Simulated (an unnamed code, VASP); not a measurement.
# KTaO3 in two plane-wave programs

Wanted: the spread between two codes on one cell, functional and k mesh. The cell is taken from a series of VASP runs on this material, whose earlier steps may have relaxed, scaled or displaced it; both programs get it as it stands.

Calculated with the unnamed code; plane waves, with VASP 6.6.1 beside it; relaxation of cell and atoms at r2SCAN.

## Step 1: Starting point

The structure is cubic, space group Pm-3m (No. 221). Conventional cell: a = 3.988 Å, b = 3.988 Å, c = 3.988 Å, α = 90.00°, β = 90.00°, γ = 90.00°. Ta has 6 O at 1.99 Å nearest. Nearest to K lie 12 O at 2.82 Å. Nearest to O lie 2 Ta at 1.99 Å and 4 K at 2.82 Å. Farther neighbours and most contacts between anions are not listed.

Structure file:

```cif
data_structure
_symmetry_space_group_name_H-M 'P 1'
_symmetry_Int_Tables_number 1
_cell_length_a 3.9883
_cell_length_b 3.9883
_cell_length_c 3.9883
_cell_angle_alpha 90.000
_cell_angle_beta 90.000
_cell_angle_gamma 90.000
_cell_volume 63.44
loop_
_atom_site_label
_atom_site_type_symbol
_atom_site_fract_x
_atom_site_fract_y
_atom_site_fract_z
_atom_site_occupancy
Ta1 Ta 0.00000 0.00000 0.00000 1
K2 K 0.50000 0.50000 0.50000 1
O3 O 0.00000 0.00000 0.50000 1
O4 O 0.00000 0.50000 0.00000 1
O5 O 0.50000 0.00000 0.00000 1
```

## Step 2: VASP: relaxation of cell and atoms, r2SCAN

The relaxed volume is the usual yardstick between codes: its relative difference is about their pressure difference at one cell divided by the bulk modulus.

Lines of VASP's logs that name or quote its potential files are left out.

Input file INCAR:

```
SYSTEM = KTaO3
PREC = Accurate
ENCUT = 520
EDIFF = 1E-07
NELM = 100
ISMEAR = 0
SIGMA = 0.03
LREAL = .FALSE.
ALGO = Normal
METAGGA = R2SCAN
LASPH = .TRUE.
NBANDS = 25
LORBIT = 11
LWAVE = .FALSE.
LCHARG = .FALSE.
KPAR = 4
IBRION = 2
NSW = 50
ISIF = 3
EDIFFG = -0.002
```

Input file POSCAR:

```
KTaO3
1.0
    3.9883000000      0.0000000000      0.0000000000
    0.0000000000      3.9883000000      0.0000000000
    0.0000000000      0.0000000000      3.9883000000
Ta K O
1 1 3
Direct
    0.0000000000      0.0000000000      0.0000000000
    0.5000000000      0.5000000000      0.5000000000
    0.0000000000      0.0000000000      0.5000000000
    0.0000000000      0.5000000000      0.0000000000
    0.5000000000      0.0000000000      0.0000000000
```

Input file KPOINTS:

```
Automatic mesh
0
Gamma
6 6 6
0 0 0
```

Potentials, in the order of the species: Ta_pv, K_sv and O (PBE family, release 64).

Started as:

```console
mpirun -np 4 vasp_std
```

Numbers of over 12 decimals in the logs are rounded to 6 here.

Output:

```text
[banner, memory and clock lines left out]
running    4 mpi-ranks, on    1 nodes
 distrk:  each k-point on    1 cores,    4 groups
 distr:  one band on    1 cores,    1 groups

 POSCAR found type information on POSCAR TaK O
 POSCAR found :  3 types and       5 ions
|                                                                             |
|               ----> ADVICE to this user running VASP <----                  |
|                                                                             |
|     You enforced a specific xc type in the INCAR file but a different       |
|     [... a line on the potential file left out ...]
|     I HOPE YOU KNOW WHAT YOU ARE DOING!                                     |
|                                                                             |

 LDA part: xc-table for (None), standard interpolation
 POSCAR, INCAR and KPOINTS ok, starting setup
 FFT: planning ... GRIDC
 FFT: planning ... GRID_SOFT
 FFT: planning ... GRID
 WAVECAR not read
 entering main loop
       N       E                     dE             d eps       ncg     rms          rms(c)
DAV:   1     0.278316793207E+03    0.27832E+03   -0.21730E+04  1000   0.156E+03
DAV:   2    -0.872404740457E+02   -0.36556E+03   -0.35579E+03  1181   0.440E+02
DAV:   3    -0.106352742370E+03   -0.19112E+02   -0.19034E+02  1487   0.983E+01
DAV:   4    -0.107100780429E+03   -0.74804E+00   -0.74673E+00  1646   0.122E+01
DAV:   5    -0.107105572914E+03   -0.47925E-02   -0.47918E-02  1390   0.964E-01    0.348E+01
DAV:   6    -0.868197756782E+02    0.20286E+02   -0.26365E+01  1406   0.413E+01    0.125E+01
DAV:   7    -0.871362863675E+02   -0.31651E+00   -0.16377E+00  1245   0.842E+00    0.751E+00
DAV:   8    -0.872022530359E+02   -0.65967E-01   -0.54928E-01  1257   0.564E+00    0.214E+00
DAV:   9    -0.871612787156E+02    0.40974E-01   -0.15624E-01  1283   0.248E+00    0.415E-01
DAV:  10    -0.871623906748E+02   -0.11120E-02   -0.56857E-03  1394   0.608E-01    0.218E-01
DAV:  11    -0.871619634488E+02    0.42723E-03   -0.55886E-03  1311   0.445E-01    0.755E-02
DAV:  12    -0.871618788195E+02    0.84629E-04   -0.31290E-04  1332   0.125E-01    0.334E-02
DAV:  13    -0.871618689630E+02    0.98566E-05   -0.34870E-05  1350   0.380E-02    0.728E-03
DAV:  14    -0.871618673004E+02    0.16625E-05   -0.40280E-06  1311   0.119E-02    0.128E-03
DAV:  15    -0.871618672437E+02    0.56763E-07   -0.18299E-07  1134   0.299E-03
   1 F= -.87161867E+02 E0= -.87161867E+02  d E =-.871619E+02
 curvature:   0.00 expect dE= 0.000E+00 dE for cont linesearch  0.000E+00
 trial: gam= 0.00000 g(F)=  0.000E+00 g(S)=  0.679E-02 ort = 0.000E+00 (trialstep = 0.100E+01)
 search vector abs. value=  0.679E-02
 bond charge predicted
       N       E                     dE             d eps       ncg     rms          rms(c)
DAV:   1    -0.871992670976E+02   -0.37400E-01   -0.11752E+00  1133   0.101E+01    0.182E+00
DAV:   2    -0.871678868644E+02    0.31380E-01   -0.10303E-01  1289   0.229E+00    0.883E-01
DAV:   3    -0.871609989671E+02    0.68879E-02   -0.11043E-02  1338   0.964E-01    0.226E-01
DAV:   4    -0.871603517876E+02    0.64718E-03   -0.31108E-03  1519   0.395E-01    0.107E-01
DAV:   5    -0.871603800600E+02   -0.28272E-04   -0.13797E-04  1687   0.700E-02    0.416E-02
DAV:   6    -0.871603782852E+02    0.17748E-05   -0.49708E-05  1700   0.462E-02    0.148E-02
DAV:   7    -0.871603777327E+02    0.55256E-06   -0.22816E-06  1482   0.117E-02    0.369E-03
DAV:   8    -0.871603773212E+02    0.41145E-06   -0.20701E-07  1130   0.331E-03    0.102E-03
DAV:   9    -0.871603774089E+02   -0.87658E-07   -0.59542E-08   917   0.206E-03
   2 F= -.87160377E+02 E0= -.87160377E+02  d E =0.148983E-02
 trial-energy change:    0.001490  1 .order    0.001397   -0.006793    0.009587
 step:   0.4065(harm=  0.4147)  dis= 0.00000  next Energy=   -87.163242 (dE=-0.137E-02)
 bond charge predicted
       N       E                     dE             d eps       ncg     rms          rms(c)
DAV:   1    -0.871770067640E+02   -0.16629E-01   -0.41340E-01  1146   0.598E+00    0.108E+00
DAV:   2    -0.871658041471E+02    0.11203E-01   -0.36111E-02  1216   0.137E+00    0.520E-01
DAV:   3    -0.871633833881E+02    0.24208E-02   -0.38784E-03  1337   0.577E-01    0.128E-01
DAV:   4    -0.871631842840E+02    0.19910E-03   -0.10897E-03  1480   0.230E-01    0.617E-02
DAV:   5    -0.871632166710E+02   -0.32387E-04   -0.43788E-05  1632   0.400E-02    0.264E-02
DAV:   6    -0.871632321107E+02   -0.15440E-04   -0.18667E-05  1700   0.269E-02    0.857E-03
DAV:   7    -0.871632322717E+02   -0.16106E-06   -0.71623E-07  1353   0.659E-03    0.219E-03
DAV:   8    -0.871632326172E+02   -0.34550E-06   -0.52534E-08   954   0.220E-03    0.557E-04
DAV:   9    -0.871632325687E+02    0.48499E-07   -0.19318E-08   899   0.123E-03
   3 F= -.87163233E+02 E0= -.87163233E+02  d E =-.136533E-02
 curvature:  -0.21 expect dE=-0.479E-07 dE for cont linesearch -0.479E-07
 trial: gam=-0.00580 g(F)=  0.350E-66 g(S)=  0.231E-06 ort = 0.396E-04 (trialstep = 0.881E+00)
 search vector abs. value=  0.108E-09
 reached required accuracy - stopping structural energy minimisation
```

OUTCAR, selected parts (step 2):

```text
ion  position               nearest neighbor table
   1  0.000  0.000  0.000-   3 1.99   4 1.99   5 1.99   3 1.99   4 1.99   5 1.99   2 3.45   2 3.45
                             2 3.45   2 3.45   2 3.45   2 3.45   2 3.45   2 3.45
   2  0.500  0.500  0.500-   3 2.82   4 2.82   5 2.82   4 2.82   5 2.82   3 2.82   5 2.82   5 2.82
                             3 2.82   4 2.82   4 2.82   3 2.82   1 3.45   1 3.45   1 3.45   1 3.45
   3  0.000  0.000  0.500-   1 1.99   1 1.99   2 2.82   2 2.82   2 2.82   2 2.82
   4  0.000  0.500  0.000-   1 1.99   1 1.99   2 2.82   2 2.82   2 2.82   2 2.82
   5  0.500  0.000  0.000-   1 1.99   1 1.99   2 2.82   2 2.82   2 2.82   2 2.82

  LATTYP: Found a simple cubic cell.
 ALAT       =     3.9883000000

 Subroutine GETGRP returns: Found 48 space group operations
 (whereof 48 operations were pure point group operations)

The static configuration has the point symmetry O_h .

 Found     20 irreducible k-points:

   k-points           NKPTS =     20   k-points in BZ     NKDIM =     20   number of bands    NBANDS=     25

   dimension x,y,z NGX =    30 NGY =   30 NGZ =   30
   dimension x,y,z NGXF=    60 NGYF=   60 NGZF=   60

   ENCUT  =  520.0 eV  38.22 Ry    6.18 a.u.   7.42  7.42  7.42*2*pi/ulx,y,z

   NELECT =      38.0000    total number of electrons

 k-points in reciprocal lattice and weights: Automatic mesh
   0.00000000  0.00000000  0.00000000       0.005
   0.16666667  0.00000000  0.00000000       0.028
   0.33333333  0.00000000  0.00000000       0.028
   0.50000000  0.00000000  0.00000000       0.014
   0.16666667  0.16666667  0.00000000       0.056
   0.33333333  0.16666667  0.00000000       0.111
   0.50000000  0.16666667  0.00000000       0.056
   0.33333333  0.33333333  0.00000000       0.056
   0.50000000  0.33333333  0.00000000       0.056
[...]
0.50000000  0.50000000  0.33333333       0.028
   0.50000000  0.50000000  0.50000000       0.005

 average (electrostatic) potential at core
       1 -46.7520       2 -36.3824       3 -75.6381       4 -75.6381       5 -75.6381

 E-fermi :   1.5732

 k-point     1 :       0.0000    0.0000    0.0000
  band No.  band energies     occupation
    ...
     15       0.2949      2.00000
     16       0.2949      2.00000
     17       0.7262      2.00000
     18       0.7262      2.00000
     19       0.7262      2.00000
     20       3.9645      0.00000
     21       3.9645      0.00000
     22       3.9645      0.00000
     23       8.3837      0.00000
     24       8.3838      0.00000
    ...

 k-point     2 :       0.1667    0.0000    0.0000
  band No.  band energies     occupation
    ...
     15      -0.0811      2.00000
     16       0.0658      2.00000
     17       0.1771      2.00000
     18       0.6130      2.00000
     19       0.6130      2.00000
     20       4.0009      0.00000
     21       4.7355      0.00000
     22       4.7355      0.00000
     23       8.3927      0.00000
     24       9.0452      0.00000
    ...

 k-point     3 :       0.3333    0.0000    0.0000
  band No.  band energies     occupation
    ...
     15      -0.7119      2.00000
     16      -0.5561      2.00000
     17      -0.0444      2.00000
     18       0.5268      2.00000
     19       0.5268      2.00000
     20       4.0761      0.00000
     21       6.0972      0.00000
     22       6.0972      0.00000
     23       8.4071      0.00000
     24       9.9072      0.00000
    ...

  Total        0.0028267      0.0028267      0.0028267      0.0000000      0.0000000     -0.0000000
  in kB        0.0709825      0.0709825      0.0709825      0.0000000      0.0000000     -0.0000000
  external PRESSURE =       0.0709825 kB  Pullay stress =       0.0000000 kB

  energy-cutoff  :      520.00
  volume of cell :       63.80
      direct lattice vectors                 reciprocal lattice vectors
     3.995878295  0.000000000 -0.000000000     0.250257872 -0.000000000 -0.000000000
     0.000000000  3.995878295 -0.000000000    -0.000000000  0.250257872 -0.000000000
     0.000000000  0.000000000  3.995878295     0.000000000  0.000000000  0.250257872

 POSITION                                       TOTAL-FORCE (eV/Angst)
 -----------------------------------------------------------------------------------
      0.00000      0.00000      0.00000         0.000000     -0.000000      0.000000
      1.99794      1.99794      1.99794        -0.000000      0.000000      0.000000
      0.00000      0.00000      1.99794         0.000000      0.000000      0.000000
      0.00000      1.99794     -0.00000         0.000000     -0.000000      0.000000
      1.99794      0.00000     -0.00000         0.000000     -0.000000      0.000000
 -----------------------------------------------------------------------------------
    total drift:                                0.000000     -0.000000      0.000000

  FREE ENERGIE OF THE ION-ELECTRON SYSTEM (eV)
  ---------------------------------------------------
  free  energy   TOTEN  =       -87.1632325687 eV

  energy  without entropy=      -87.1632325687  energy(sigma->0) =      -87.16323257

 reached required accuracy - stopping structural energy minimisation

 total charge
# of ion       s       p       d       tot
------------------------------------------
    1        0.359   6.351   2.001   8.711
    2        1.963   5.701   0.044   7.708
    3        1.567   3.545   0.000   5.111
    4        1.567   3.545   0.000   5.111
    5        1.567   3.545   0.000   5.111
--------------------------------------------------
tot          7.021  22.686   2.045  31.753

[... 3 further parts left out ...]
```

CONTCAR:

```
KTaO3
   1.00000000000000
     3.9958782953754910    0.0000000000000000   -0.0000000000000000
     0.0000000000000000    3.9958782953754910   -0.0000000000000000
     0.0000000000000000    0.0000000000000000    3.9958782953754910
  Ta              K               O
     1     1     3
Direct
     0.0000000000000000    0.0000000000000000    0.0000000000000000
     0.5000000000000000    0.5000000000000000    0.5000000000000000
     0.0000000000000000    0.0000000000000000    0.5000000000000000
     0.0000000000000000    0.5000000000000000    0.0000000000000000
     0.5000000000000000    0.0000000000000000    0.0000000000000000
```

The run keeps the 48 symmetry operations of its start, so it cannot find a distortion of lower symmetry.

[end of part 1 of 2]

[Lines on the potential files, build, host, timing and source positions are cut from VASP's logs without a mark.]

[Logs are printed without paths, hosts, clocks, repeated set-up lines and the standing remarks that a program may print on its own settings, such as how far it seeks lower states.]

[Hosts, paths, dates, database ids (printed as entryN), source tags and the programs' standing remarks are cut or masked in the printed files.]
